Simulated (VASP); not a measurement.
# Mn5Ge3: structure and properties in VASP

How well does r2SCAN + rVV10 reproduce what experiment finds for Mn5Ge3? The cell is relaxed first, and properties follow on it. The steps: full relaxation (r2SCAN + rVV10), second relaxation, density, ELF and potential (r2SCAN + rVV10), band structure (r2SCAN + rVV10), density of states (r2SCAN + rVV10), electric field gradients (r2SCAN + rVV10), volume scan with r2SCAN + rVV10, fit for r2SCAN + rVV10 and bands along the symmetry lines (r2SCAN + rVV10), changed input. The start is a computed cell from the Materials Project.

Main program and level: VASP 6.6.1; r2SCAN with rVV10, spin-polarised from a ferromagnetic start; plane waves and PAW (Mn_pv, Ge_d).

**Measured values to reproduce.**

“Coexistence of large anomalous Hall effect and topological magnetic skyrmions in a Weyl nodal ring ferromagnet Mn5Ge3” (2024, arxiv:2408.00363) reports for Mn5Ge3, hexagonal D8_8 (Mn5Si3 type), by X-ray diffraction, Rietveld refinement (Ge self-flux single crystal, Ge-rich): lattice constant a (a of hexagonal cell) 7.19883 Å [Ge-rich single crystal (excess Ge on 2b sites); room-temperature XRD; value quoted in the …]; lattice constant c (c of hexagonal cell) 5.05576 Å [Ge-rich single crystal (excess Ge on 2b sites); room-temperature XRD; value quoted in the …].

Most raw output is cut from this account.

## 1. Set-up

Before any relaxation, the start is as follows. The structure is hexagonal, space group P6_3/mcm (No. 193). Conventional cell: a = 7.200 Å, b = 7.200 Å, c = 4.998 Å, α = 90.00°, β = 90.00°, γ = 120.00°. Nearest to Mn lie 5 Ge at 2.48 to 2.73 Å. Nearest to Mn lie 2 Mn at 2.50 Å and 6 Ge at 2.54 Å. Ge has 9 Mn at 2.48 to 2.73 Å nearest. Farther neighbours are not listed.

Coordinates:

```cif
data_structure
_symmetry_space_group_name_H-M 'P6_3/mcm'
_symmetry_Int_Tables_number 193
_cell_length_a 7.1997
_cell_length_b 7.1997
_cell_length_c 4.9979
_cell_angle_alpha 90.000
_cell_angle_beta 90.000
_cell_angle_gamma 120.000
_cell_volume 224.36
loop_
_atom_site_label
_atom_site_type_symbol
_atom_site_symmetry_multiplicity
_atom_site_Wyckoff_symbol
_atom_site_fract_x
_atom_site_fract_y
_atom_site_fract_z
_atom_site_occupancy
Mn1 Mn 6 g 0.24142 0.24142 0.75000 1
Mn2 Mn 4 d 0.33333 0.66667 0.00000 1
Ge1 Ge 6 g 0.60556 0.00000 0.25000 1
```

## 2. Full relaxation (r2SCAN + rVV10)

Properties are meant for the cell that this level of theory prefers, so cell and atoms are relaxed first (ISIF = 3) until forces and stress are small; EDIFFG sets the threshold. r2SCAN adds the kinetic-energy density, costs more than a GGA and is run with LASPH. LUSE_VDW switches on a nonlocal correlation term for dispersion.

Contents of INCAR:

```
SYSTEM = Mn5Ge3
PREC = Accurate
ENCUT = 410
EDIFF = 1E-06
NELM = 100
ISMEAR = 1
SIGMA = 0.2
LREAL = .FALSE.
ALGO = Normal
METAGGA = R2SCAN
LUSE_VDW = .TRUE.
IVDW_NL = 2
BPARAM = 11.95
CPARAM = 0.0093
LASPH = .TRUE.
NBANDS = 164
ISPIN = 2
MAGMOM = 4 4 4 4 4 4 4 4 4 4 0 0 0 0 0 0
LMAXMIX = 4
LORBIT = 11
LWAVE = .FALSE.
LCHARG = .FALSE.
KPAR = 4
NCORE = 2
IBRION = 2
NSW = 60
ISIF = 3
EDIFFG = -0.01
```

Contents of POSCAR:

```
Mn5Ge3
1.0
    7.1996863594      0.0000000000      0.0000000000
   -3.5998431797      6.2351112865      0.0000000000
    0.0000000000      0.0000000000      4.9979406806
Mn Ge
10 6
Direct
    0.2414158300      0.2414158300      0.7500000000
    0.0000000000      0.7585841600      0.7500000000
    0.7585841600      0.0000000000      0.7500000000
    0.2414158300      0.0000000000      0.2500000000
    0.3333333300      0.6666666700      0.0000000000
    0.7585841600      0.7585841600      0.2500000000
    0.6666666700      0.3333333300      0.0000000000
    0.0000000000      0.2414158300      0.2500000000
    0.3333333300      0.6666666700      0.5000000000
    0.6666666700      0.3333333300      0.5000000000
    0.6055564300      0.0000000000      0.2500000000
    0.6055564300      0.6055564300      0.7500000000
    0.0000000000      0.6055564300      0.2500000000
    0.0000000000      0.3944435700      0.7500000000
    0.3944435700      0.3944435700      0.2500000000
    0.3944435700      0.0000000000      0.7500000000
```

Contents of KPOINTS:

```
Automatic mesh
0
Gamma
3 3 4
0 0 0
```

PAW data sets: Mn_pv and Ge_d (PBE family, release 64).

Run with:

```
> mpirun -np 8 vasp_std
```

It took 16 min on 8 MPI ranks of Intel Xeon 6975P-C (Granite Rapids), shared host; peak memory 4.3 GiB.

The magnetic state follows from one typed start and may not be the lowest. The k-mesh is coarse for a metal. SCAN-type functionals tend to overstate the moments of itinerant magnets. The PAW data sets were made with PBE, which is usual practice but a small mismatch for other functionals. The run keeps the 24 symmetry operations of its start, so it cannot find a distortion of lower symmetry.

Step by step:

```
step  energy less that of the first step (eV)  largest force (eV/Å)  pressure (GPa)  volume (Å³)
   1                                   0.0000                0.0244           -2.11       224.36
   2                                  -0.0287                0.0374            0.68       218.43
   3                                  -0.0316                0.0294            0.01       219.74
   4                                  -0.0316                0.0289           -0.07       219.83
   5                                  -0.0318                0.0119           -0.03       219.81
   6                                  -0.0319                0.0007           -0.03       219.80
```

```
conventional cell, symmetrised  before  after  change
                         a (Å)   7.200  7.150  -0.7 %
                         b (Å)   7.200  7.150  -0.7 %
                         c (Å)   4.998  4.965  -0.7 %
              volume (Å³/atom)   14.02  13.74  -2.0 %
```

Final coordinates:

```cif
data_structure
_symmetry_space_group_name_H-M 'P 1'
_symmetry_Int_Tables_number 1
_cell_length_a 7.1500
_cell_length_b 7.1500
_cell_length_c 4.9647
_cell_angle_alpha 90.000
_cell_angle_beta 90.000
_cell_angle_gamma 120.000
_cell_volume 219.80
loop_
_atom_site_label
_atom_site_type_symbol
_atom_site_fract_x
_atom_site_fract_y
_atom_site_fract_z
_atom_site_occupancy
Mn1 Mn 0.24172 0.24172 0.75000 1
Mn2 Mn 0.00000 0.75828 0.75000 1
Mn3 Mn 0.75828 0.00000 0.75000 1
Mn4 Mn 0.24172 0.00000 0.25000 1
Mn5 Mn 0.33333 0.66667 0.00000 1
Mn6 Mn 0.75828 0.75828 0.25000 1
Mn7 Mn 0.66667 0.33333 0.00000 1
Mn8 Mn 0.00000 0.24172 0.25000 1
Mn9 Mn 0.33333 0.66667 0.50000 1
Mn10 Mn 0.66667 0.33333 0.50000 1
Ge11 Ge 0.60521 0.00000 0.25000 1
Ge12 Ge 0.60521 0.60521 0.75000 1
Ge13 Ge 0.00000 0.60521 0.25000 1
Ge14 Ge 0.00000 0.39479 0.75000 1
Ge15 Ge 0.39479 0.39479 0.25000 1
Ge16 Ge 0.39479 0.00000 0.75000 1
```

This step gave:

- electrons: 214
- bands: 164
- irreducible k-points: 9
- symmetry operations: 24
- free energy (TOTEN): -229.2409 eV
- energy at zero smearing: -229.2377 eV
- Fermi energy: 8.997 eV
- pressure: -0.03292 GPa
- moment of the cell, from the last line of the log: 30.43 μB
- metallic: yes
- SCF cycles over all ionic steps: 68

Spin moment in the PAW sphere by atom:

```
atom  spin moment in the PAW sphere (μB)
 Mn1                                3.49
 Mn2                                3.49
 Mn3                                3.49
 Mn4                                3.49
 Mn5                                2.75
 Mn6                                3.49
 Mn7                                2.75
 Mn8                                3.49
 Mn9                                2.75
Mn10                                2.75
Ge11                               -0.23
Ge12                               -0.23
Ge13                               -0.23
Ge14                               -0.23
Ge15                               -0.23
Ge16                               -0.23
```

It ends with a largest force of 0.001 eV/Å and a pressure of -0.03 GPa.

## 3. Second relaxation

The basis stayed that of the start cell while the cell moved. A rerun from the cell reached resets it; the error of the finite cutoff stays.

INCAR is that of step 2.

Contents of POSCAR:

```
Mn5Ge3
1.0
    7.1499861161      0.0000000000      0.0000000000
   -3.5749930580      6.1920696132      0.0000000000
    0.0000000000      0.0000000000      4.9646841943
Mn Ge
10 6
Direct
    0.2417158523      0.2417158523      0.7500000000
    0.0000000000      0.7582841377      0.7500000000
    0.7582841377      0.0000000000      0.7500000000
    0.2417158523      0.0000000000      0.2500000000
    0.3333333300      0.6666666700      0.0000000000
    0.7582841377      0.7582841377      0.2500000000
    0.6666666700      0.3333333300      0.0000000000
    0.0000000000      0.2417158523      0.2500000000
    0.3333333300      0.6666666700      0.5000000000
    0.6666666700      0.3333333300      0.5000000000
    0.6052136871      0.0000000000      0.2500000000
    0.6052136871      0.6052136871      0.7500000000
    0.0000000000      0.6052136871      0.2500000000
    0.0000000000      0.3947863129      0.7500000000
    0.3947863129      0.3947863129      0.2500000000
    0.3947863129      0.0000000000      0.7500000000
```

KPOINTS is that of step 2.

Run with:

```
> mpirun -np 8 vasp_std
```

Wall time 3.4 min (8 MPI ranks); peak memory 4.1 GiB; 26 min of CPU time.

Little changed from the start: no atom moved by 0.005 Å and no cell edge by 0.1 %.

This step gave:

```yaml
free_energy_toten: -229.2139 eV
energy_at_zero_smearing: -229.2107 eV
fermi_energy: 8.998 eV
pressure: -0.06368 GPa
scf_cycles_over_all_ionic_steps: 21
```

It ends with a largest force of 0.001 eV/Å and a pressure of -0.06 GPa. The volume moved by under 0.01 %: the run met its threshold at the first step.

## 4. Density, ELF and potential (r2SCAN + rVV10)

A single point on the relaxed cell gives a clean self-consistent state, with density, ELF and potential written out.

INCAR: that of step 3 with these lines changed.

```diff
@@ -21,8 +21,6 @@
 LWAVE = .FALSE.
-LCHARG = .FALSE.
-KPAR = 4
+LCHARG = .TRUE.
 NCORE = 2
-IBRION = 2
-NSW = 60
-ISIF = 3
-EDIFFG = -0.01
+ISIF = 2
+LELF = .TRUE.
+LVHAR = .TRUE.
```

POSCAR is that of step 3.

KPOINTS is that of step 3.

Run with:

```
> mpirun -np 8 vasp_std
```

Elapsed: 2.2 min, on 8 MPI ranks; peak memory 1.9 GiB; 17 min of CPU time.

With spin, VASP writes an ELF for each channel.

This step gave:

```yaml
scf_cycles: 21
```

Valence electrons inside each PAW sphere by angular momentum. Sphere charges, by row:

```
atom  s (e)  p (e)  d (e)  tot (e)
 Mn1   0.28  6.248  5.043    11.57
 Mn2   0.28  6.248  5.043    11.57
 Mn3   0.28  6.248  5.043    11.57
 Mn4   0.28  6.248  5.043    11.57
 Mn5  0.329  6.317  5.186    11.83
 Mn6   0.28  6.248  5.043    11.57
 Mn7  0.329  6.317  5.186    11.83
 Mn8   0.28  6.248  5.043    11.57
 Mn9  0.329  6.317  5.186    11.83
Mn10  0.329  6.317  5.186    11.83
Ge11  1.087  1.394  10.09    12.57
Ge12  1.087  1.394  10.09    12.57
Ge13  1.087  1.394  10.09    12.57
Ge14  1.087  1.394  10.09    12.57
Ge15  1.087  1.394  10.09    12.57
Ge16  1.087  1.394  10.09    12.57
```

Spin density in the ab plane at fractional z = 0.250, with atoms of Mn and Ge within 0.2 Å of it.

Ten even steps from '_' (-0.1 e/Å³) to '@' (4.9 e/Å³), each cell a mean:
```
______--##++..__________________________
______..::..____________________________
______________________________..::..____
____________________________::##**..____
__________________________..**@@++..____
__________________________::++==..______
____________________________..__________
________________________________________
________________________________________
________________________________________
________________________________________
________________________________________
::::..__________________________________
%%++..________________________________==
%%--________________________________::##
--__________________________________::==
____________..__________________________
________::++--..________________________
______::##@@==__________________________
```
Columns run along a (7.1 Å), rows up along b (7.1 Å). Atoms in or near the plane, at fractional coordinates: Mn at (0.24, 0.00), Mn at (0.76, 0.76), Mn at (0.00, 0.24), Ge at (0.61, 0.00), Ge at (0.00, 0.61), Ge at (0.39, 0.39).

Electrostatic potential energy in the ab plane at fractional z = 0.250, with atoms of Mn and Ge within 0.2 Å of it. With pseudopotentials it is smooth inside the atoms' cores, unlike the true potential.

Ten even steps from '_' (-55 eV) to '@' (1 eV), each cell a mean:
```
@@@@**::__..==%%@@##::____::##@@@@@@@@@@
@@@@**----++%%@@@@##--::--**%%%%####@@@@
@@@@%%####@@@@@@@@%%####%%%%**==--==##@@
@@@@@@@@@@@@@@@@@@@@@@@@@@**--__..--##@@
##**##%%@@@@@@@@@@@@@@@@%%==..__..++%%@@
::::==%%@@@@@@@@@@@@@@@@##--..::==##%%++
____==%%@@@@@@@@@@@@@@@@##++==**%%%%++..
__..++@@@@@@@@@@@@@@@@@@@@%%%%@@@@##::__
..++%%@@@@@@@@@@##**##%%@@@@@@@@@@**::__
**%%@@@@@@@@%%++::::==%%@@@@@@@@@@##====
@@@@@@@@@@%%==..____==%%@@@@@@@@@@@@%%%%
##**##%%@@**::____..**@@@@@@@@@@@@@@@@@@
--::==%%%%++::__::++@@@@@@@@@@@@@@@@%%++
__..==%%@@**====**@@@@@@@@@@@@@@@@@@++::
__::**@@@@%%%%%%@@@@@@@@@@@@@@@@@@##--__
::**@@@@@@%%%%%%@@@@@@@@@@%%%%@@@@**--..
##@@@@@@##++==**@@@@@@%%++==++%%%%##++++
@@@@@@##--..::++%%@@##--..__--##@@@@@@@@
@@@@##--____::++%%%%==______--%%@@@@@@@@
```
Columns run along a (7.1 Å; values clipped at the 3rd and 97th percentile), rows up along b (7.1 Å). Atoms in or near the plane, at fractional coordinates: Mn at (0.24, 0.00), Mn at (0.76, 0.76), Mn at (0.00, 0.24), Ge at (0.61, 0.00), Ge at (0.00, 0.61), Ge at (0.39, 0.39).

ELF of up spins in the ab plane at fractional z = 0.250, with atoms of Mn and Ge within 0.2 Å of it. It is the smooth field of the valence electrons, not physical close to the nuclei.

Ten even steps from '_' (0.01) to '@' (0.47), each cell a mean:
```
==--++==..::++==**%%++::--**@@%%++======
==--++++++++--++%%@@%%**%%@@##======--==
++========--==**%%@@@@@@@@**++++++++====
%%%%##**++====++##@@@@%%++====..::++==++
@@@@@@@@%%++==++++****==--++..__--++++%%
####@@@@%%++======++==--==++----++++%%@@
----%%@@%%++==++++**++====++++====%%@@++
--==@@@@**==++**%%%%##**==----==##@@##::
==%%%%##++++##@@@@%%%%##**====**@@@@**--
%%%%**==++%%@@@@**++%%%%##++++##@@@@@@%%
**==----**@@@@==::--%%@@##++++**%%@@%%##
==++==--##@@**----++@@@@**++++++**##**++
++++++==%%@@**==**@@@@##++====++++====++
__::++++%%@@@@@@@@@@##++++++++++==--++--
__==++++@@@@@@%%%%**++++**##%%##====++..
==++==++**++++======++##@@@@@@@@++==++--
==--======++++==--==##@@@@@@@@@@**==++++
========++--==++==**%%##====%%@@##==----
++====++..__--++++####------%%@@##++====
```
Columns run along a (7.1 Å), rows up along b (7.1 Å). Atoms in or near the plane, at fractional coordinates: Mn at (0.24, 0.00), Mn at (0.76, 0.76), Mn at (0.00, 0.24), Ge at (0.61, 0.00), Ge at (0.00, 0.61), Ge at (0.39, 0.39).

In this run the pressure is -0.06 GPa, small enough to go on.

## 5. Band structure (r2SCAN + rVV10)

The mesh alone shows little of the dispersion and can miss band extrema, so KPOINTS_OPT adds a path through the symmetry points after the self-consistent cycle.

Contents of INCAR:

```
SYSTEM = Mn5Ge3
PREC = Accurate
ENCUT = 410
EDIFF = 1E-06
NELM = 100
ISMEAR = 1
SIGMA = 0.2
LREAL = .FALSE.
ALGO = Normal
METAGGA = R2SCAN
LUSE_VDW = .TRUE.
IVDW_NL = 2
BPARAM = 11.95
CPARAM = 0.0093
LASPH = .TRUE.
NBANDS = 178
ISPIN = 2
MAGMOM = 3.491 3.491 3.491 3.491 2.748 3.491 2.748 3.491 2.748 2.748 -0.225 -0.225 -0.225 -0.225 -0.225 -0.225
LMAXMIX = 4
LORBIT = 11
LWAVE = .FALSE.
LCHARG = .FALSE.
KPAR = 4
NCORE = 2
```

POSCAR is that of step 4.

KPOINTS is that of step 4.

Contents of KPOINTS_OPT:

```
Line mode
12
Line-mode
Reciprocal
  0.00000000   0.00000000   0.00000000 GAMMA
  0.50000000   0.00000000   0.00000000 M

  0.50000000   0.00000000   0.00000000 M
  0.33333333   0.33333333   0.00000000 K

  0.33333333   0.33333333   0.00000000 K
  0.00000000   0.00000000   0.00000000 GAMMA

  0.00000000   0.00000000   0.00000000 GAMMA
  0.00000000   0.00000000   0.50000000 A

  0.00000000   0.00000000   0.50000000 A
  0.50000000   0.00000000   0.50000000 L

  0.50000000   0.00000000   0.50000000 L
  0.33333333   0.33333333   0.50000000 H

  0.33333333   0.33333333   0.50000000 H
  0.00000000   0.00000000   0.50000000 A

  0.50000000   0.00000000   0.50000000 L
  0.50000000   0.00000000   0.00000000 M

  0.33333333   0.33333333   0.00000000 K
  0.33333333   0.33333333   0.50000000 H
```

Run with:

```
> mpirun -np 8 vasp_std
```

Wall time 16 min (8 MPI ranks); peak memory 5.1 GiB; 2.1 h of CPU time.

Spin-orbit coupling is off here; it would split degenerate levels.

This step gave:

- bands: 178
- pressure: -0.06505 GPa

Spin up. The electronic bands at the labelled points (eV, zero at the Fermi level; # counts the bands kept):

```
          point    #55    #56    #57    #58    #59    #60   #61   #62
              Γ  -0.93   0.13   0.13   0.37   0.37   0.47  1.14  1.14
0.45 of the way  -1.09  -0.29  -0.24   0.36   0.45   0.52  0.66  0.98
              M  -1.32  -0.62  -0.57   0.00   0.26   0.29  0.59  0.98
0.45 of the way  -1.31  -1.06  -0.11   0.11   0.32   0.36  0.52  0.91
              K  -1.31  -1.20   0.30   0.30   0.32   0.42  0.42  0.92
0.55 of the way  -1.12  -0.60  -0.05   0.24   0.41   0.43  0.75  1.06
              Γ  -0.93   0.13   0.13   0.37   0.37   0.47  1.14  1.14
0.55 of the way  -1.19  -0.81  -0.81  -0.49  -0.49  -0.41  0.88  2.17
              A  -1.37  -1.37  -1.00  -1.00  -1.00  -1.00  1.76  1.76
0.45 of the way  -1.01  -1.01  -0.84  -0.84  -0.53  -0.53  1.36  1.36
              L  -0.79  -0.79  -0.42  -0.42   0.41   0.41  0.57  0.57
0.45 of the way  -0.93  -0.93  -0.53  -0.53   0.67   0.67  0.81  0.81
              H  -1.16  -1.16  -0.66  -0.66   1.27   1.27  1.33  1.33
0.45 of the way  -1.21  -1.21  -0.49  -0.49  -0.26  -0.26  1.20  1.20
              A  -1.37  -1.37  -1.00  -1.00  -1.00  -1.00  1.76  1.76
      jump to L  -0.79  -0.79  -0.42  -0.42   0.41   0.41  0.57  0.57
0.45 of the way  -1.13  -0.95  -0.61  -0.11  -0.10   0.66  0.98  1.25
              M  -1.32  -0.62  -0.57   0.00   0.26   0.29  0.59  0.98
      jump to K  -1.31  -1.20   0.30   0.30   0.32   0.42  0.42  0.92
0.45 of the way  -1.26  -0.43  -0.43  -0.34   0.19   0.86  0.86  1.05
              H  -1.16  -1.16  -0.66  -0.66   1.27   1.27  1.33  1.33
```

Of the projections kept (Mn, Ge), the largest for each band there; the rest of the weight can lie on other orbitals:

```
point      #55      #56      #57      #58      #59      #60      #61      #62
    Γ  Mn 0.75  Mn 0.79  Mn 0.79  Mn 0.69  Mn 0.69  Mn 0.96  Mn 0.69  Mn 0.69
    M  Mn 0.99  Mn 0.95  Mn 0.84  Mn 0.88  Mn 0.72  Mn 0.80  Mn 0.91  Mn 0.79
    K  Mn 1.00  Mn 0.80  Mn 0.89  Mn 0.89  Mn 0.70  Mn 0.79  Mn 0.79  Mn 0.74
    Γ  Mn 0.75  Mn 0.79  Mn 0.79  Mn 0.69  Mn 0.69  Mn 0.96  Mn 0.69  Mn 0.69
    A  Mn 0.95  Mn 0.95  Mn 0.94  Mn 0.94  Mn 0.94  Mn 0.94  Ge 0.54  Ge 0.54
    L  Mn 0.86  Mn 0.86  Mn 0.86  Mn 0.86  Mn 0.78  Mn 0.78  Mn 0.80  Mn 0.80
```

Spin down. Electronic bands along the path, in eV, zero at the Fermi level; # counts the bands kept:

```
          point    #25    #26    #27    #28   #29   #30   #31   #32
              Γ  -1.10  -1.04  -0.32  -0.32  0.15  0.15  0.67  0.88
0.45 of the way  -0.92  -0.78  -0.74  -0.26  0.06  0.35  0.77  0.78
              M  -0.78  -0.50  -0.44  -0.34  0.07  0.50  0.61  0.95
0.45 of the way  -0.74  -0.53  -0.43  -0.37  0.13  0.47  0.67  0.93
              K  -0.60  -0.60  -0.45  -0.41  0.33  0.33  0.78  0.89
0.55 of the way  -0.89  -0.84  -0.70  -0.24  0.02  0.41  0.74  0.81
              Γ  -1.10  -1.04  -0.32  -0.32  0.15  0.15  0.67  0.88
0.55 of the way  -0.68  -0.66  -0.66  -0.22  0.32  0.37  0.37  0.78
              A  -0.88  -0.88  -0.11  -0.11  0.46  0.46  0.56  0.56
0.45 of the way  -0.70  -0.70   0.06   0.06  0.36  0.36  0.49  0.49
              L  -0.18  -0.18  -0.16  -0.16  0.42  0.42  0.60  0.60
0.45 of the way  -0.23  -0.23  -0.13  -0.13  0.37  0.37  0.46  0.46
              H  -0.39  -0.39  -0.09  -0.09  0.31  0.31  0.31  0.31
0.45 of the way  -0.60  -0.60   0.11   0.11  0.36  0.36  0.43  0.43
              A  -0.88  -0.88  -0.11  -0.11  0.46  0.46  0.56  0.56
      jump to L  -0.18  -0.18  -0.16  -0.16  0.42  0.42  0.60  0.60
0.45 of the way  -0.49  -0.38  -0.33  -0.32  0.28  0.43  0.51  0.80
              M  -0.78  -0.50  -0.44  -0.34  0.07  0.50  0.61  0.95
      jump to K  -0.60  -0.60  -0.45  -0.41  0.33  0.33  0.78  0.89
0.45 of the way  -0.49  -0.49  -0.36  -0.22  0.18  0.18  0.78  0.78
              H  -0.39  -0.39  -0.09  -0.09  0.31  0.31  0.31  0.31
```

Of the projections kept (Mn, Ge), the largest for each band there; the rest of the weight can lie on other orbitals:

```
point      #25      #26      #27      #28      #29      #30      #31      #32
    Γ  Mn 0.97  Mn 0.98  Mn 0.95  Mn 0.95  Mn 0.92  Mn 0.92  Mn 0.94  Mn 0.99
    M  Mn 0.96  Mn 0.92  Mn 0.96  Mn 0.89  Mn 0.91  Mn 0.95  Mn 0.93  Mn 0.96
    K  Mn 0.94  Mn 0.94  Mn 0.89  Mn 0.96  Mn 0.93  Mn 0.93  Mn 0.95  Mn 0.92
    Γ  Mn 0.97  Mn 0.98  Mn 0.95  Mn 0.95  Mn 0.92  Mn 0.92  Mn 0.94  Mn 0.99
    A  Mn 0.92  Mn 0.92  Mn 0.98  Mn 0.98  Mn 0.95  Mn 0.95  Mn 0.95  Mn 0.95
    L  Mn 0.92  Mn 0.92  Mn 0.92  Mn 0.92  Mn 0.94  Mn 0.94  Mn 0.95  Mn 0.95
```

There is no gap at this level.

[end of part 1 of 3]

[Lines on the potential files, build, host, timing and source positions are cut from VASP's logs without a mark.]

[Logs are printed without paths, hosts, clocks, repeated set-up lines and the standing remarks that a program may print on its own settings, such as how far it seeks lower states.]

[Hosts, paths, dates, database ids (printed as entryN), source tags and the programs' standing remarks are cut or masked in the printed files.]

[A measured line is paired with the nearest computed mode of its activity, which favours agreement.]

[In band tables of VASP the shares of atoms and orbitals are scaled to a sum of 1 inside the atoms' spheres.]
